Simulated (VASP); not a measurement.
# CdTe (F-43m) in VASP: single point with PBE0

Aim: the single point of CdTe with PBE0.

All numbers are computed with VASP 6.6.1; they aren't measurements. Logs are shortened: lines on timing, memory, paths and dates and some standing lists are left out, and cuts for length are marked.

### Step 1. The cell of the first run

The structure is cubic, space group F-43m (No. 216). The conventional cell has a = 6.480 Å, b = 6.480 Å, c = 6.480 Å, α = 90.00°, β = 90.00°, γ = 90.00°. Within 3.7 Å of Cd (site symmetry -43m) lie 4 Te at 2.81 Å. Within 3.7 Å of Te (site symmetry -43m) lie 4 Cd at 2.81 Å.

### Step 2. Single point, PBE0

The input, POSCAR:

```
CdTe
1.0
    0.0000000000      3.2400000000      3.2400000000
    3.2400000000      0.0000000000      3.2400000000
    3.2400000000      3.2400000000      0.0000000000
Cd Te
1 1
Direct
    0.0000000000      0.0000000000      0.0000000000
    0.2500000000      0.2500000000      0.2500000000
```

The input, INCAR.step1:

```
  PREC = Accurate
  ENCUT = 520
  EDIFF = 1E-5
  ISMEAR = 0
  SIGMA = 0.01
  LREAL = False
  LASPH = True
  NELM = 100
  ALGO = Normal
  ISIF = 2
  LWAVE = True
  LCHARG = False
  NBANDS = 16
  GGA = PE
  LUSENCCL = False
```

The input, INCAR.step2:

```
  PREC = Accurate
  ENCUT = 520
  EDIFF = 1E-7
  ISMEAR = 0
  SIGMA = 0.01
  LREAL = False
  LASPH = True
  NELM = 100
  ALGO = Normal
  ISIF = 2
  LWAVE = False
  LCHARG = False
  GGA = PE
  LHFCALC = True
  AEXX = 0.25
  PRECFOCK = Normal
  NBANDS = 16
  ISTART = 1
  LUSENCCL = False
```

The input, KPOINTS:

```
Automatic mesh
0
Gamma
  4 4 4
```

Potentials or basis: VASP PAW PBE potentials, release 64 (Cd, Te).

The run is started by

```bash
$ cat potpaw_PBE.64/Cd/POTCAR potpaw_PBE.64/Te/POTCAR > POTCAR
$ cp INCAR.step1 INCAR
$ mpirun -np 1 vasp_std > vasp.out
$ cp INCAR.step2 INCAR
$ mpirun -np 1 vasp_std > vasp.out
```

OUTCAR:

```text
PREC = Accurate
   ENCUT = 520
   EDIFF = 1E-7
   ISMEAR = 0
   LREAL = False
   LASPH = True
   NELM = 100
   ISIF = 2
   GGA = PE
   LHFCALC = True
   AEXX = 0.25
   PRECFOCK = Normal
   ISTART = 1

 ion  position               nearest neighbor table
   1  0.000  0.000  0.000-   2 2.81   2 2.81   2 2.81   2 2.81
   2  0.250  0.250  0.250-   1 2.81   1 2.81   1 2.81   1 2.81

  LATTYP: Found a face centered cubic cell.
 ALAT       =     6.4800000000

  Lattice vectors:

 A1 = (   0.0000000000,   3.2400000000,   3.2400000000)
 A2 = (   3.2400000000,   0.0000000000,   3.2400000000)
 A3 = (   3.2400000000,   3.2400000000,   0.0000000000)

Analysis of symmetry for initial positions (statically):
=====================================================================
 Subroutine PRICEL returns:
 Original cell was already a primitive cell.

 Routine SETGRP: Setting up the symmetry group for a
 face centered cubic supercell.

 Subroutine GETGRP returns: Found 24 space group operations
 (whereof 24 operations were pure point group operations)
 out of a pool of 48 trial point group operations.

The static configuration has the point symmetry T_d .

Analysis of symmetry for dynamics (positions and initial velocities):
=====================================================================
 Subroutine PRICEL returns:
 Original cell was already a primitive cell.

 Routine SETGRP: Setting up the symmetry group for a
 face centered cubic supercell.

 Subroutine GETGRP returns: Found 24 space group operations
 (whereof 24 operations were pure point group operations)
 out of a pool of 48 trial point group operations.

The dynamic configuration has the point symmetry T_d .

 Subroutine INISYM returns: Found 24 space group operations
 (whereof 24 operations are pure point group operations),
 and found     1 'primitive' translations

----------------------------------------------------------------------------------------

                                     Primitive cell

  volume of cell :      68.0244

  direct lattice vectors                    reciprocal lattice vectors
     0.000000000  3.240000000  3.240000000    -0.154320988  0.154320988  0.154320988
     3.240000000  0.000000000  3.240000000     0.154320988 -0.154320988  0.154320988
     3.240000000  3.240000000  0.000000000     0.154320988  0.154320988 -0.154320988

  length of vectors
     4.582051942  4.582051942  4.582051942     0.267291791  0.267291791  0.267291791

[... 72 lines left out ...]
   TEBEG  =    0.0;   TEEND  =   0.0 temperature during run
   PSTRESS=    0.0 pullay stress
   NELECT =      18.0000    total number of electrons
   NUPDOWN=      -1.0000    fix difference up-down
   EMIN   =  10.00;   EMAX   =-10.00  energy-range for DOS
   EFERMI =   0.00;   METHOD = LEGACY
   ISMEAR =     0;   SIGMA  =   0.01  broadening in eV -4-tet -1-fermi 0-gaus
   EFERMI_NEDOS =   21; number of points for ismear=-14 and -15
   IALGO  =     38    algorithm
   IMIX   =      1    mixing-type and parameters
     AMIX     =   0.40;   BMIX     =  1.00
     AMIX_MAG =   1.60;   BMIX_MAG =  1.00
  volume/ion in A,a.u.               =      34.01       229.53
  Fermi-wavevector in a.u.,A,eV,Ry     =   1.051019  1.986138 15.029559  1.104641
  Thomas-Fermi vector in A             =   2.186046
   LORBIT       =      0    0 simple, 1 ext, 2 COOP (PROOUT), +10 PAW based schemes
   GGA     = PE    functional components
   LHFCALC =     T    Hartree Fock is set to
   PRECFOCK=normal    Normal, Fast or Accurate (Low or Medium for compatibility)
   ENCUT4O =  -1.0   cutoff for four orbital integrals eV
   NKREDX  =     1    reduce k-point grid by
   NKREDY  =     1    reduce k-point grid by
   NKREDZ  =     1    reduce k-point grid by
   AEXX    =    0.2500 exact exchange contribution
   HFSCREEN=    0.0000 screening length (either q_TF or 0.3 A-1)
   HFSCREENC=   0.0000 screening length for correlation (either q_TF or 0.3 A-1)
   ENCUTFOCK=  -1.0 apply spherical cutoff to Coloumb kernel
   IVDW    =     0    specifies the selected vdW correction
   LEPSILON=     F    determine dielectric tensor
   LRPA    =     F    only Hartree local field effects (RPA)
 non-spin polarized calculation
 Gauss-broadening in eV      SIGMA  =   0.01
  energy-cutoff  :      520.00
  volume of cell :       68.02
 maximum number of plane-waves:      1850
 NGX is ok and might be reduce to    36
  NGX = 28; NGY = 28; NGZ = 28

 number of electron      17.9999996 magnetization

 Free energy of the ion-electron system (eV)
  ---------------------------------------------------
  ext. energy  EPLUGINS =         0.00000000
  ---------------------------------------------------
  free energy    TOTEN  =        -6.55063357 eV

  energy without entropy =       -6.55063357  energy(sigma->0) =       -6.55063357

 E-fermi :   1.5464     XC(G=0):  -6.7893

 val. band max:        1.4891980440   @ k =   0.0000   0.0000   0.0000
 cond. band min:       3.7369747146   @ k =   0.0000   0.0000   0.0000
 fundamental gap:      2.2477766706
 Fermi energy:         1.5463629240

 k-point     1 :       0.0000    0.0000    0.0000
  band No.  band energies     occupation
      1     -10.7089      2.00000
      2      -8.1675      2.00000
      3      -8.1675      2.00000
      4      -8.1675      2.00000
      5      -7.9025      2.00000
      6      -7.9025      2.00000
[... 129 lines left out ...]
      3      -8.0374      2.00000
      4      -7.9334      2.00000
      5      -7.9024      2.00000
      6      -7.1844      2.00000
[... 8 lines left out ...]
     15      14.5183      0.00000
     16      14.6188      0.00000

------------------------ aborting loop because EDIFF is reached ----------------------------------------

  FORCE on cell =-STRESS in cart. coord.  units (eV):
  Direction    XX          YY          ZZ          XY          YZ          ZX
  --------------------------------------------------------------------------------------
  -------------------------------------------------------------------------------------
  Total        0.7151079      0.7151079      0.7151079      0.0000000      0.0000000      0.0000000
  in kB       16.8429106     16.8429106     16.8429106      0.0000000      0.0000000      0.0000000
  external PRESSURE =      16.8429106 kB  Pullay stress =       0.0000000 kB

 VOLUME and BASIS-vectors are now :
 -----------------------------------------------------------------------------
  energy-cutoff  :      520.00
  volume of cell :       68.02
      direct lattice vectors                 reciprocal lattice vectors
     0.000000000  3.240000000  3.240000000    -0.154320988  0.154320988  0.154320988
     3.240000000  0.000000000  3.240000000     0.154320988 -0.154320988  0.154320988
     3.240000000  3.240000000  0.000000000     0.154320988  0.154320988 -0.154320988

 POSITION                                       TOTAL-FORCE (eV/Angst)
 -----------------------------------------------------------------------------------
      0.00000      0.00000      0.00000        -0.000000      0.000000      0.000000
      1.62000      1.62000      1.62000         0.000000     -0.000000     -0.000000
 -----------------------------------------------------------------------------------
    total drift:                               -0.000001     -0.000002     -0.000001

  FREE ENERGIE OF THE ION-ELECTRON SYSTEM (eV)
  ---------------------------------------------------
  free  energy   TOTEN  =        -6.5506335663 eV

  energy  without entropy=       -6.5506335663  energy(sigma->0) =       -6.55063357
```

OSZICAR.step1:

```text
N       E                     dE             d eps       ncg     rms          rms(c)
DAV:   1     0.992606476676E+02    0.99261E+02   -0.82122E+03   256   0.964E+02
DAV:   2    -0.155628164591E+01   -0.10082E+03   -0.96507E+02   336   0.238E+02
DAV:   3    -0.492318152516E+01   -0.33669E+01   -0.33639E+01   280   0.454E+01
DAV:   4    -0.495591851496E+01   -0.32737E-01   -0.32736E-01   424   0.394E+00
DAV:   5    -0.495598812051E+01   -0.69606E-04   -0.69605E-04   296   0.166E-01    0.558E+00
DAV:   6    -0.472807579264E+01    0.22791E+00   -0.38894E-01   312   0.743E+00    0.458E+00
DAV:   7    -0.471071641683E+01    0.17359E-01   -0.11883E-01   280   0.220E+00    0.176E+00
DAV:   8    -0.471186126332E+01   -0.11448E-02   -0.11567E-02   288   0.121E+00    0.513E-01
DAV:   9    -0.471227109598E+01   -0.40983E-03   -0.92676E-04   288   0.311E-01    0.122E-01
DAV:  10    -0.471235723837E+01   -0.86142E-04   -0.12518E-04   336   0.975E-02    0.546E-02
DAV:  11    -0.471240587535E+01   -0.48637E-04   -0.89491E-05   264   0.577E-02    0.364E-02
DAV:  12    -0.471240459092E+01    0.12844E-05   -0.34530E-06   256   0.150E-02
   1 F= -.47124046E+01 E0= -.47124046E+01  d E =-.364788E-13
```

It took 9.2 min on 1 × NVIDIA H100 80GB with 1 thread of AMD EPYC 7R13 (Zen 3), shared host; peak memory 1.2 GiB.

Results:

| Item | Value |
| --- | --- |
| Free energy | -6.5506 eV |
| Pressure | 1.7 GPa |
| Band gap on the k mesh | 2.25 eV |

Levels at points of the mesh, in eV from the valence-band top:
```tsv
k point	band 5	band 6	band 7	band 8	band 9	band 10	band 11	band 12	band 13	band 14
(0.00, 0.00, 0.00)	-9.39	-9.39	0.00	0.00	0.00	2.25	6.19	6.19	6.19	9.22
(0.50, 0.00, 0.00)	-9.38	-8.94	-4.81	-0.84	-0.84	3.32	6.77	6.77	8.69	10.49
(0.50, 0.50, 0.00)	-9.36	-8.75	-4.67	-2.03	-2.03	3.96	4.18	10.73	11.13	11.13
```

Caveat: the PAW data sets were made with another functional, which shifts forces and pressure a little; spin-orbit coupling is left out, which moves the levels of the heavy elements.
